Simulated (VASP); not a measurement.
# CsRb3 (I4/mmm) in VASP: a series of runs

The runs below take CsRb3 through single point, with PBEsol.

Program: VASP 6.6.1. These are calculated values, not measurements. Logs are shortened: lines on timing, memory, paths and dates and some standing lists are left out, and cuts for length are marked.

**1. The cell of the first run**

It takes space group I4/mmm (No. 139, tetragonal). Conventional cell: a = 8.140 Å, b = 8.140 Å, c = 11.688 Å, α = 90.00°, β = 90.00°, γ = 90.00°.

The cell comes from a database or a generator and needn't be the stable form of this composition.

**2. Single point, PBEsol (strained and moved within a subgroup)**

INCAR reads:

```
ALGO     = Fast           # electronic algorithm
EDIFF    = 1E-6           # SCF threshold, eV
ENCUT    = 520            # plane-wave cutoff, eV
GGA      = PS             # functional
ISIF     = 2              # what is computed and relaxed
ISMEAR   = 0              # smearing method
LASPH    = T              # aspherical terms in the spheres
LCHARG   = T              # write CHGCAR
LELF     = T              # ELF
LREAL    = F              # projectors in reciprocal space
LVHAR    = T            
LWAVE    = F              # write WAVECAR
NBANDS   = 26             # bands
NELM     = 100            # most SCF steps
PREC     = Accurate       # precision mode
SIGMA    = 0.1            # smearing width, eV
```

KPOINTS reads:

```
k-points
0
Gamma
  6 6 6
```

POSCAR reads:

```
CsRb3
1.0
    0.0000000000      5.7560695409      5.8437957813
    5.7560695409      0.0000000000      5.8437957813
    5.7560695409      5.7560695409      0.0000000000
Cs Rb
1 3
Direct
    0.0000000000      0.0000000000      0.0000000000
    0.2500000000      0.2500000000      0.2500000000
    0.7500000000      0.7500000000      0.7500000000
    0.5000000000      0.5000000000      0.5000000000
```

Potentials or basis: VASP PAW PBE potentials, release 64 (Cs_sv, Rb_sv).

On the command line:

```sh
$ cat potpaw_PBE.64/Cs_sv/POTCAR potpaw_PBE.64/Rb_sv/POTCAR > POTCAR
$ mpirun -np 1 vasp_std > vasp.out
```

OUTCAR:

```text
EDIFF = 1E-6
   ENCUT = 520
   GGA = PS
   ISIF = 2
   ISMEAR = 0
   LASPH = T
   LREAL = F
   NELM = 100
   PREC = Accurate

 ion  position               nearest neighbor table
   1  0.000  0.000  0.000-
   2  0.250  0.250  0.250-   4 5.01   4 5.01   4 5.01   4 5.01   3 5.76   3 5.76   3 5.76   3 5.76

   3  0.750  0.750  0.750-   4 5.01   4 5.01   4 5.01   4 5.01   2 5.76   2 5.76   2 5.76   2 5.76

   4  0.500  0.500  0.500-   2 5.01   2 5.01   2 5.01   2 5.01   3 5.01   3 5.01   3 5.01   3 5.01

  LATTYP: Found a body centered tetragonal cell.
 ALAT       =     8.1403116107
 C/A-ratio  =     1.4357670961

  Lattice vectors:

 A1 = (  -5.7560695409,   0.0000000000,   5.8437957813)
 A2 = (   5.7560695409,   0.0000000000,   5.8437957813)
 A3 = (   0.0000000000,   5.7560695409,  -5.8437957813)

Analysis of symmetry for initial positions (statically):
=====================================================================
 Subroutine PRICEL returns:
 Original cell was already a primitive cell.

 Routine SETGRP: Setting up the symmetry group for a
 body centered tetragonal supercell.

 Subroutine GETGRP returns: Found 16 space group operations
 (whereof 16 operations were pure point group operations)
 out of a pool of 16 trial point group operations.

The static configuration has the point symmetry D_4h.

Analysis of symmetry for dynamics (positions and initial velocities):
=====================================================================
 Subroutine PRICEL returns:
 Original cell was already a primitive cell.

 Routine SETGRP: Setting up the symmetry group for a
 body centered tetragonal supercell.

 Subroutine GETGRP returns: Found 16 space group operations
 (whereof 16 operations were pure point group operations)
 out of a pool of 16 trial point group operations.

The dynamic configuration has the point symmetry D_4h.

 Subroutine INISYM returns: Found 16 space group operations
 (whereof 16 operations are pure point group operations),
 and found     1 'primitive' translations

----------------------------------------------------------------------------------------

                                     Primitive cell

  volume of cell :     387.2372

  direct lattice vectors                    reciprocal lattice vectors
     0.000000000  5.756069541  5.843795781    -0.086864830  0.086864830  0.085560827
     5.756069541  0.000000000  5.843795781     0.086864830 -0.086864830  0.085560827
     5.756069541  5.756069541  0.000000000     0.086864830  0.086864830 -0.085560827

  length of vectors
     8.202577991  8.202577991  8.140311611     0.149705218  0.149705218  0.149705218

  position of ions in fractional coordinates (direct lattice)
     0.000000000  0.000000000  0.000000000
     0.250000000  0.250000000  0.250000000
     0.750000000  0.750000000  0.750000000
     0.500000000  0.500000000  0.500000000

  ion indices of the primitive-cell ions
   primitive index   ion index
                 1           1
                 2           2
                 3           3
                 4           4

----------------------------------------------------------------------------------------

 KPOINTS: k-points

Automatic generation of k-mesh.
 Grid dimensions read from file:
 generate k-points for:    6    6    6

 Generating k-lattice:

  Cartesian coordinates                     Fractional coordinates (reciprocal lattice)
    -0.014477472  0.014477472  0.014260138     0.166666667  0.000000000  0.000000000
     0.014477472 -0.014477472  0.014260138     0.000000000  0.166666667  0.000000000
     0.014477472  0.014477472 -0.014260138     0.000000000  0.000000000  0.166666667

  Length of vectors
     0.024950870  0.024950870  0.024950870

  Shift w.r.t. Gamma in fractional coordinates (k-lattice)
     0.000000000  0.000000000  0.000000000

 Subroutine IBZKPT returns following result:
 ===========================================

 Found     30 irreducible k-points:

 Following reciprocal coordinates:
            Coordinates               Weight
  0.000000  0.000000  0.000000      1.000000
  0.166667  0.000000  0.000000      8.000000
  0.333333 -0.000000  0.000000      8.000000
  0.500000 -0.000000  0.000000      4.000000
  0.166667  0.166667  0.000000      2.000000
  0.333333  0.166667  0.000000      8.000000
[... 16 lines left out ...]
  0.333333  0.000000  0.333333      4.000000
  0.500000 -0.000000  0.333333     16.000000
 [... further k-points ...]
   k-points           NKPTS =     30   k-points in BZ     NKDIM =     30   number of bands    NBANDS=     26
   number of dos      NEDOS =    301   number of ions     NIONS =      4
   total plane-waves  NPLWV = 262144
   dimension x,y,z NGX =    64 NGY =   64 NGZ =   64
   dimension x,y,z NGXF=   128 NGYF=  128 NGZF=  128
   ions per type =               1   3
   NGX,Y,Z   is equivalent  to a cutoff of  12.97, 12.97, 13.07 a.u.
   NGXF,Y,Z  is equivalent  to a cutoff of  25.94, 25.94, 26.14 a.u.
 SYSTEM =  unknown system
   PREC   = accura    normal or accurate (medium, high low for compatibility)
   ISTART =      0    job   : 0-new  1-cont  2-samecut
   ICHARG =      2    charge: 1-file 2-atom 10-const
   ISPIN  =      1    spin polarized calculation?
   LNONCOLLINEAR =      F non collinear calculations
   LSORBIT =      F    spin-orbit coupling
   LASPH  =      T    aspherical Exc in radial PAW
   ENCUT  =  520.0 eV  38.22 Ry    6.18 a.u.  15.25 15.25 15.14*2*pi/ulx,y,z
   NELM   =    100;   NELMIN=  2; NELMDL= -5     # of ELM steps
   EDIFF  = 0.1E-05   stopping-criterion for ELM
   LREAL  =      F    real-space projection
   EDIFFG = 0.1E-04   stopping-criterion for IOM
   NSW    =      0    number of steps for IOM
   IBRION =     -1    ionic relax: 0-MD 1-quasi-New 2-CG
   NFREE  =      0    steps in history (QN), initial steepest desc. (CG)
   ISIF   =      2    stress and relaxation
   ISYM   =      2    0-nonsym 1-usesym 2-fastsym
   POTIM  = 0.5000    time-step for ionic-motion
   TEBEG  =    0.0;   TEEND  =   0.0 temperature during run
   PSTRESS=    0.0 pullay stress
   NELECT =      36.0000    total number of electrons
   NUPDOWN=      -1.0000    fix difference up-down
   EMIN   =  10.00;   EMAX   =-10.00  energy-range for DOS
   EFERMI =   0.00;   METHOD = LEGACY
   ISMEAR =     0;   SIGMA  =   0.10  broadening in eV -4-tet -1-fermi 0-gaus
   EFERMI_NEDOS =   21; number of points for ismear=-14 and -15
   IALGO  =     68    algorithm
   IMIX   =      4    mixing-type and parameters
     AMIX     =   0.40;   BMIX     =  1.00
     AMIX_MAG =   1.60;   BMIX_MAG =  1.00
  volume/ion in A,a.u.               =      96.81       653.30
  Fermi-wavevector in a.u.,A,eV,Ry     =   0.741623  1.401465  7.483272  0.550005
  Thomas-Fermi vector in A             =   1.836308
   LORBIT       =      0    0 simple, 1 ext, 2 COOP (PROOUT), +10 PAW based schemes
   GGA     = PS    functional components
   LHFCALC =     F    Hartree Fock is set to
   AEXX    =    0.0000 exact exchange contribution
   IVDW    =     0    specifies the selected vdW correction
   LEPSILON=     F    determine dielectric tensor
   LRPA    =     F    only Hartree local field effects (RPA)
 non-spin polarized calculation
 RMM-DIIS sequential band-by-band and
 Gauss-broadening in eV      SIGMA  =   0.10
  energy-cutoff  :      520.00
  volume of cell :      387.24
 maximum number of plane-waves:     10462
 NGX is ok and might be reduce to    64
   NGX = 31   NGY = 31   NGZ = 31

 number of electron      36.0000000 magnetization

 Free energy of the ion-electron system (eV)
  ---------------------------------------------------
  ext. energy  EPLUGINS =         0.00000000
  ---------------------------------------------------
  free energy    TOTEN  =        -4.01375184 eV

  energy without entropy =       -3.98968761  energy(sigma->0) =       -4.00171973

 E-fermi :   0.0705     XC(G=0):  -5.5136

 val. band max:        0.0608721659   @ k =   0.5000   0.3333   0.1667
 cond. band min:       0.1112795292   @ k =  -0.1667   0.3333   0.1667
 fundamental gap:      0.0504073633
 Fermi energy:         0.0704912771

 k-point     1 :       0.0000    0.0000    0.0000
  band No.  band energies     occupation
      1     -28.7985      2.00000
      2     -28.7979      2.00000
      3     -28.7689      2.00000
      4     -23.7386      2.00000
      5     -12.8967      2.00000
      6     -12.8949      2.00000
[... 18 lines left out ...]
     25       1.4547      0.00000
     26       2.3932      0.00000

 k-point     2 :       0.1667    0.0000    0.0000
  band No.  band energies     occupation
      1     -28.7984      2.00000
      2     -28.7979      2.00000
      3     -28.7690      2.00000
      4     -23.7386      2.00000
      5     -12.9000      2.00000
      6     -12.8986      2.00000
[... 18 lines left out ...]
     25       1.5582      0.00000
     26       2.6938      0.00000

 k-point     3 :       0.3333   -0.0000    0.0000
  band No.  band energies     occupation
      1     -28.7983      2.00000
      2     -28.7980      2.00000
      3     -28.7690      2.00000
      4     -23.7386      2.00000
      5     -12.9016      2.00000
      6     -12.9010      2.00000
[... 18 lines left out ...]
     25       1.7971      0.00000
     26       1.9459      0.00000

 k-point     4 :       0.5000   -0.0000    0.0000
  band No.  band energies     occupation
      1     -28.7981      2.00000
      2     -28.7981      2.00000
      3     -28.7690      2.00000
      4     -23.7386      2.00000
      5     -12.9027      2.00000
      6     -12.9021      2.00000
[... 18 lines left out ...]
     25       1.9888      0.00000
     26       2.0240      0.00000
[... 496 lines left out ...]
      1     -28.7982      2.00000
      2     -28.7980      2.00000
      3     -28.7691      2.00000
      4     -23.7386      2.00000
      5     -12.9106      2.00000
      6     -12.9051      2.00000
[... 18 lines left out ...]
     25       2.2289      0.00000
     26       2.4507      0.00000

 k-point    23 :       0.3333    0.0000    0.3333
  band No.  band energies     occupation
      1     -28.7982      2.00000
      2     -28.7980      2.00000
      3     -28.7690      2.00000
      4     -23.7386      2.00000
      5     -12.9085      2.00000
      6     -12.9081      2.00000
[... 18 lines left out ...]
     25       2.0796      0.00000
     26       2.8525      0.00000

 k-point    24 :       0.5000   -0.0000    0.3333
  band No.  band energies     occupation
      1     -28.7982      2.00000
      2     -28.7980      2.00000
      3     -28.7691      2.00000
      4     -23.7386      2.00000
      5     -12.9093      2.00000
      6     -12.9085      2.00000
[... 18 lines left out ...]
     25       2.2114      0.00000
     26       2.4702      0.00000

 [... further k-points ...]

------------------------ aborting loop because EDIFF is reached ----------------------------------------

  FORCE on cell =-STRESS in cart. coord.  units (eV):
  Direction    XX          YY          ZZ          XY          YZ          ZX
  --------------------------------------------------------------------------------------
  -------------------------------------------------------------------------------------
  Total       -0.3550746     -0.3550746     -0.3665309      0.0000000     -0.0000000     -0.0000000
  in kB       -1.4691061     -1.4691061     -1.5165060      0.0000000     -0.0000000     -0.0000000
  external PRESSURE =      -1.4849061 kB  Pullay stress =       0.0000000 kB

 VOLUME and BASIS-vectors are now :
 -----------------------------------------------------------------------------
  energy-cutoff  :      520.00
  volume of cell :      387.24
      direct lattice vectors                 reciprocal lattice vectors
     0.000000000  5.756069541  5.843795781    -0.086864830  0.086864830  0.085560827
     5.756069541  0.000000000  5.843795781     0.086864830 -0.086864830  0.085560827
     5.756069541  5.756069541  0.000000000     0.086864830  0.086864830 -0.085560827

 POSITION                                       TOTAL-FORCE (eV/Angst)
 -----------------------------------------------------------------------------------
      0.00000      0.00000      0.00000         0.000000      0.000000      0.000000
      2.87803      2.87803      2.92190        -0.000000     -0.000000      0.000000
      8.63410      8.63410      8.76569         0.000000      0.000000     -0.000000
      5.75607      5.75607      5.84380         0.000000     -0.000000      0.000000
 -----------------------------------------------------------------------------------
    total drift:                               -0.000000      0.000000     -0.000000

  FREE ENERGIE OF THE ION-ELECTRON SYSTEM (eV)
  ---------------------------------------------------
  free  energy   TOTEN  =        -4.0137518439 eV

  energy  without entropy=       -3.9896876065  energy(sigma->0) =       -4.00171973
```

It took 8 min on 1 thread of Intel Xeon Platinum 8375C at 2.90GHz (Ice Lake), shared host; peak memory 0.7 GiB.

What came out:

```
Free energy            : -4.0138 eV
Pressure               : -0.1 GPa
Band gap on the k mesh : none (metal or under the smearing width)
```

Caveat: the PAW data sets were made with another functional, which shifts forces and pressure a little.

(Continued in part 2 of 2.)
